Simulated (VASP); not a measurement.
# Sr2Rh (Fm-3m) in VASP: single point with PBEsol

Aim: the single point of Sr2Rh with PBEsol.

Program: VASP 6.6.1. These are calculated values, not measurements. Logs are shortened: lines on timing, memory, paths and dates and some standing lists are left out, and cuts for length are marked.

### 1 The cell of the first run

It takes space group Fm-3m (No. 225, cubic). The conventional cell has a = 7.302 Å, b = 7.302 Å, c = 7.302 Å, α = 90.00°, β = 90.00°, γ = 90.00°. Sr (site symmetry -43m) has 4 Rh at 3.16 Å and 6 Sr at 3.65 Å within 4.2 Å. Within 4.2 Å of Rh (site symmetry m-3m) lie 8 Sr at 3.16 Å.

### 2 Single point, PBEsol

The input, INCAR:

```
PREC = Accurate ; ENCUT = 520
EDIFF = 1E-6 ; ISMEAR = 1
SIGMA = 0.1 ; LREAL = F
LASPH = T ; NELM = 100
ALGO = Normal ; ISIF = 2
LWAVE = F ; LCHARG = F
GGA = PS ; NBANDS = 24
```

The input, KPOINTS:

```
Automatic mesh
0
Gamma
  6 6 6
```

The input, POSCAR:

```
Sr2Rh
1.0
    0.0000000000      3.6509600000      3.6509600000
    3.6509600000      0.0000000000      3.6509600000
    3.6509600000      3.6509600000      0.0000000000
Sr Rh
2 1
Direct
    0.7500000000      0.7500000000      0.7500000000
    0.2500000000      0.2500000000      0.2500000000
    0.0000000000      0.0000000000      0.0000000000
```

Potentials or basis: VASP PAW PBE potentials, release 64 (Sr_sv, Rh_pv).

Started as:

```console
$ cat potpaw_PBE.64/Sr_sv/POTCAR potpaw_PBE.64/Rh_pv/POTCAR > POTCAR
$ mpirun -np 1 vasp_std > vasp.out
```

OUTCAR:

```text
PREC = Accurate
   ENCUT = 520
   EDIFF = 1E-6
   ISMEAR = 1
   LREAL = F
   LASPH = T
   NELM = 100
   ISIF = 2
   GGA = PS

 ion  position               nearest neighbor table
   1  0.750  0.750  0.750-   3 3.16   3 3.16   3 3.16   3 3.16   2 3.65   2 3.65   2 3.65   2 3.65
                             2 3.65   2 3.65
   2  0.250  0.250  0.250-   3 3.16   3 3.16   3 3.16   3 3.16   1 3.65   1 3.65   1 3.65   1 3.65
                             1 3.65   1 3.65
   3  0.000  0.000  0.000-   1 3.16   1 3.16   1 3.16   1 3.16   2 3.16   2 3.16   2 3.16   2 3.16

  LATTYP: Found a face centered cubic cell.
 ALAT       =     7.3019200000

  Lattice vectors:

 A1 = (   0.0000000000,   3.6509600000,   3.6509600000)
 A2 = (   3.6509600000,   0.0000000000,   3.6509600000)
 A3 = (   3.6509600000,   3.6509600000,   0.0000000000)

Analysis of symmetry for initial positions (statically):
=====================================================================
 Subroutine PRICEL returns:
 Original cell was already a primitive cell.

 Routine SETGRP: Setting up the symmetry group for a
 face centered cubic supercell.

 Subroutine GETGRP returns: Found 48 space group operations
 (whereof 48 operations were pure point group operations)
 out of a pool of 48 trial point group operations.

The static configuration has the point symmetry O_h .

Analysis of symmetry for dynamics (positions and initial velocities):
=====================================================================
 Subroutine PRICEL returns:
 Original cell was already a primitive cell.

 Routine SETGRP: Setting up the symmetry group for a
 face centered cubic supercell.

 Subroutine GETGRP returns: Found 48 space group operations
 (whereof 48 operations were pure point group operations)
 out of a pool of 48 trial point group operations.

The dynamic configuration has the point symmetry O_h .

 Subroutine INISYM returns: Found 48 space group operations
 (whereof 48 operations are pure point group operations),
 and found     1 'primitive' translations

----------------------------------------------------------------------------------------

                                     Primitive cell

  volume of cell :      97.3310

  direct lattice vectors                    reciprocal lattice vectors
     0.000000000  3.650960000  3.650960000    -0.136950282  0.136950282  0.136950282
     3.650960000  0.000000000  3.650960000     0.136950282 -0.136950282  0.136950282
     3.650960000  3.650960000  0.000000000     0.136950282  0.136950282 -0.136950282

  length of vectors
     5.163237148  5.163237148  5.163237148     0.237204846  0.237204846  0.237204846

  position of ions in fractional coordinates (direct lattice)
     0.750000000  0.750000000  0.750000000
     0.250000000  0.250000000  0.250000000
     0.000000000  0.000000000  0.000000000

  ion indices of the primitive-cell ions
   primitive index   ion index
                 1           1
                 2           2
                 3           3

----------------------------------------------------------------------------------------

 KPOINTS: Automatic mesh

Automatic generation of k-mesh.
 Grid dimensions read from file:
 generate k-points for:    6    6    6

 Generating k-lattice:

  Cartesian coordinates                     Fractional coordinates (reciprocal lattice)
    -0.022825047  0.022825047  0.022825047     0.166666667  0.000000000  0.000000000
     0.022825047 -0.022825047  0.022825047     0.000000000  0.166666667  0.000000000
     0.022825047  0.022825047 -0.022825047     0.000000000  0.000000000  0.166666667

  Length of vectors
     0.039534141  0.039534141  0.039534141

  Shift w.r.t. Gamma in fractional coordinates (k-lattice)
     0.000000000  0.000000000  0.000000000

 Subroutine IBZKPT returns following result:
 ===========================================

 Found     16 irreducible k-points:

 Following reciprocal coordinates:
            Coordinates               Weight
  0.000000  0.000000  0.000000      1.000000
  0.166667  0.000000  0.000000      8.000000
  0.333333  0.000000  0.000000      8.000000
  0.500000  0.000000  0.000000      4.000000
  0.166667  0.166667  0.000000      6.000000
  0.333333  0.166667  0.000000     24.000000
[... 8 lines left out ...]
 -0.333333  0.333333  0.166667     24.000000
 -0.333333  0.500000  0.166667     12.000000
   k-points           NKPTS =     16   k-points in BZ     NKDIM =     16   number of bands    NBANDS=     24
   number of dos      NEDOS =    301   number of ions     NIONS =      3
   total plane-waves  NPLWV =  64000
   dimension x,y,z NGX =    40 NGY =   40 NGZ =   40
   dimension x,y,z NGXF=    80 NGYF=   80 NGZF=   80
   ions per type =               2   1
   NGX,Y,Z   is equivalent  to a cutoff of  12.88, 12.88, 12.88 a.u.
   NGXF,Y,Z  is equivalent  to a cutoff of  25.76, 25.76, 25.76 a.u.
 SYSTEM =  unknown system
   PREC   = accura    normal or accurate (medium, high low for compatibility)
   ISTART =      0    job   : 0-new  1-cont  2-samecut
   ICHARG =      2    charge: 1-file 2-atom 10-const
   ISPIN  =      1    spin polarized calculation?
   LNONCOLLINEAR =      F non collinear calculations
   LSORBIT =      F    spin-orbit coupling
   LASPH  =      T    aspherical Exc in radial PAW
   ENCUT  =  520.0 eV  38.22 Ry    6.18 a.u.   9.60  9.60  9.60*2*pi/ulx,y,z
   NELM   =    100;   NELMIN=  2; NELMDL= -5     # of ELM steps
   EDIFF  = 0.1E-05   stopping-criterion for ELM
   LREAL  =      F    real-space projection
   EDIFFG = 0.1E-04   stopping-criterion for IOM
   NSW    =      0    number of steps for IOM
   IBRION =     -1    ionic relax: 0-MD 1-quasi-New 2-CG
   NFREE  =      0    steps in history (QN), initial steepest desc. (CG)
   ISIF   =      2    stress and relaxation
   ISYM   =      2    0-nonsym 1-usesym 2-fastsym
   POTIM  = 0.5000    time-step for ionic-motion
   TEBEG  =    0.0;   TEEND  =   0.0 temperature during run
   PSTRESS=    0.0 pullay stress
   NELECT =      35.0000    total number of electrons
   NUPDOWN=      -1.0000    fix difference up-down
   EMIN   =  10.00;   EMAX   =-10.00  energy-range for DOS
   EFERMI =   0.00;   METHOD = LEGACY
   ISMEAR =     1;   SIGMA  =   0.10  broadening in eV -4-tet -1-fermi 0-gaus
   EFERMI_NEDOS =   21; number of points for ismear=-14 and -15
   IALGO  =     38    algorithm
   IMIX   =      4    mixing-type and parameters
     AMIX     =   0.40;   BMIX     =  1.00
     AMIX_MAG =   1.60;   BMIX_MAG =  1.00
  volume/ion in A,a.u.               =      32.44       218.94
  Fermi-wavevector in a.u.,A,eV,Ry     =   1.164163  2.199949 18.439641  1.355275
  Thomas-Fermi vector in A             =   2.300704
   LORBIT       =      0    0 simple, 1 ext, 2 COOP (PROOUT), +10 PAW based schemes
   GGA     = PS    functional components
   LHFCALC =     F    Hartree Fock is set to
   AEXX    =    0.0000 exact exchange contribution
   IVDW    =     0    specifies the selected vdW correction
   LEPSILON=     F    determine dielectric tensor
   LRPA    =     F    only Hartree local field effects (RPA)
 non-spin polarized calculation
 Methfessel and Paxton  Order N= 1 SIGMA  =   0.10
  energy-cutoff  :      520.00
  volume of cell :       97.33
 maximum number of plane-waves:      2685
 NGX is ok and might be reduce to    40
   NGX = 19   NGY = 19   NGZ = 19

 number of electron      35.0000003 magnetization

 Free energy of the ion-electron system (eV)
  ---------------------------------------------------
  ext. energy  EPLUGINS =         0.00000000
  ---------------------------------------------------
  free energy    TOTEN  =       -11.95749686 eV

  energy without entropy =      -11.95716665  energy(sigma->0) =      -11.95738679

 E-fermi :   2.9456     XC(G=0):  -9.1201

 val. band max:        2.8795721536   @ k =  -0.3333   0.1667   0.0000
 cond. band min:       2.9975021627   @ k =   0.3333   0.1667   0.0000
 fundamental gap:      0.1179300091
 Fermi energy:         2.9455722761

 k-point     1 :       0.0000    0.0000    0.0000
  band No.  band energies     occupation
      1     -41.9028      2.00000
      2     -41.9028      2.00000
      3     -41.9028      2.00000
      4     -32.2630      2.00000
      5     -32.1537      2.00000
      6     -14.4774      2.00000
[... 16 lines left out ...]
     23       7.8349      0.00000
     24       9.6887      0.00000

 k-point     2 :       0.1667    0.0000    0.0000
  band No.  band energies     occupation
      1     -41.9029      2.00000
      2     -41.9028      2.00000
      3     -41.9028      2.00000
      4     -32.2553      2.00000
      5     -32.1608      2.00000
      6     -14.4569      2.00000
[... 16 lines left out ...]
     23       8.4554      0.00000
     24       8.6880      0.00000

 k-point     3 :       0.3333    0.0000    0.0000
  band No.  band energies     occupation
      1     -41.9031      2.00000
      2     -41.9028      2.00000
      3     -41.9028      2.00000
      4     -32.2346      2.00000
      5     -32.1804      2.00000
      6     -14.4028      2.00000
[... 16 lines left out ...]
     23       7.0382      0.00000
     24       7.7945      0.00000

 k-point     4 :       0.5000    0.0000    0.0000
  band No.  band energies     occupation
      1     -41.9032      2.00000
      2     -41.9028      2.00000
      3     -41.9028      2.00000
      4     -32.2079      2.00000
      5     -32.2065      2.00000
      6     -14.3331      2.00000
[... 16 lines left out ...]
     23       6.3980      0.00000
     24       6.9694      0.00000

 k-point     5 :       0.1667    0.1667    0.0000
  band No.  band energies     occupation
      1     -41.9029      2.00000
      2     -41.9028      2.00000
      3     -41.9028      2.00000
      4     -32.2533      2.00000
      5     -32.1626      2.00000
      6     -14.4908      2.00000
[... 235 lines left out ...]
 k-point    14 :       0.5000    0.3333    0.1667
  band No.  band energies     occupation
      1     -41.9031      2.00000
      2     -41.9029      2.00000
      3     -41.9028      2.00000
      4     -32.2248      2.00000
      5     -32.1892      2.00000
      6     -14.5378      2.00000
[... 16 lines left out ...]
     23       6.6493      0.00000
     24       6.9930      0.00000

 k-point    15 :      -0.3333    0.3333    0.1667
  band No.  band energies     occupation
      1     -41.9031      2.00000
      2     -41.9030      2.00000
      3     -41.9029      2.00000
      4     -32.2069      2.00000
      5     -32.2066      2.00000
      6     -14.5463      2.00000
[... 16 lines left out ...]
     23       6.1746      0.00000
     24       6.9063      0.00000

 k-point    16 :      -0.3333    0.5000    0.1667
  band No.  band energies     occupation
      1     -41.9032      2.00000
      2     -41.9030      2.00000
      3     -41.9029      2.00000
      4     -32.2153      2.00000
      5     -32.1980      2.00000
      6     -14.5984      2.00000
[... 16 lines left out ...]
     23       6.2858      0.00000
     24       7.1289      0.00000

------------------------ aborting loop because EDIFF is reached ----------------------------------------

  FORCE on cell =-STRESS in cart. coord.  units (eV):
  Direction    XX          YY          ZZ          XY          YZ          ZX
  --------------------------------------------------------------------------------------
  -------------------------------------------------------------------------------------
  Total       -0.7269625     -0.7269625     -0.7269625      0.0000000      0.0000000     -0.0000000
  in kB      -11.9666160    -11.9666160    -11.9666160      0.0000000      0.0000000     -0.0000000
  external PRESSURE =     -11.9666160 kB  Pullay stress =       0.0000000 kB

 VOLUME and BASIS-vectors are now :
 -----------------------------------------------------------------------------
  energy-cutoff  :      520.00
  volume of cell :       97.33
      direct lattice vectors                 reciprocal lattice vectors
     0.000000000  3.650960000  3.650960000    -0.136950282  0.136950282  0.136950282
     3.650960000  0.000000000  3.650960000     0.136950282 -0.136950282  0.136950282
     3.650960000  3.650960000  0.000000000     0.136950282  0.136950282 -0.136950282

 POSITION                                       TOTAL-FORCE (eV/Angst)
 -----------------------------------------------------------------------------------
      5.47644      5.47644      5.47644         0.000000      0.000000      0.000000
      1.82548      1.82548      1.82548        -0.000000     -0.000000     -0.000000
      0.00000      0.00000      0.00000        -0.000000      0.000000     -0.000000
 -----------------------------------------------------------------------------------
    total drift:                               -0.000000      0.000000      0.000000

  FREE ENERGIE OF THE ION-ELECTRON SYSTEM (eV)
  ---------------------------------------------------
  free  energy   TOTEN  =       -11.9574968568 eV

  energy  without entropy=      -11.9571666508  energy(sigma->0) =      -11.95738679
```

It took 26 s on 1 thread of Intel Xeon 6975P-C (Granite Rapids), shared host; peak memory 0.25 GiB.

Results:

* Free energy: -11.9575 eV
* Pressure: -1.2 GPa
* Band gap on the k mesh: zero (an odd number of electrons rules out a gap without spin polarisation)

Levels at points of the mesh, in eV from the Fermi level:
```
           k point  band 15  band 16  band 17  band 18  band 19  band 20
(0.00, 0.00, 0.00)    -1.02    -1.02    -1.02     0.69     0.69     0.69
(0.50, 0.00, 0.00)    -1.19    -1.14    -1.14    -0.81     1.85     1.85
(0.50, 0.50, 0.00)    -1.14    -1.04    -0.94    -0.89     1.64     2.13
```

Caveat: the PAW data sets were made with another functional, which shifts forces and pressure a little.

The gap in the log of VASP goes by the Fermi energy; the results here count the filled bands.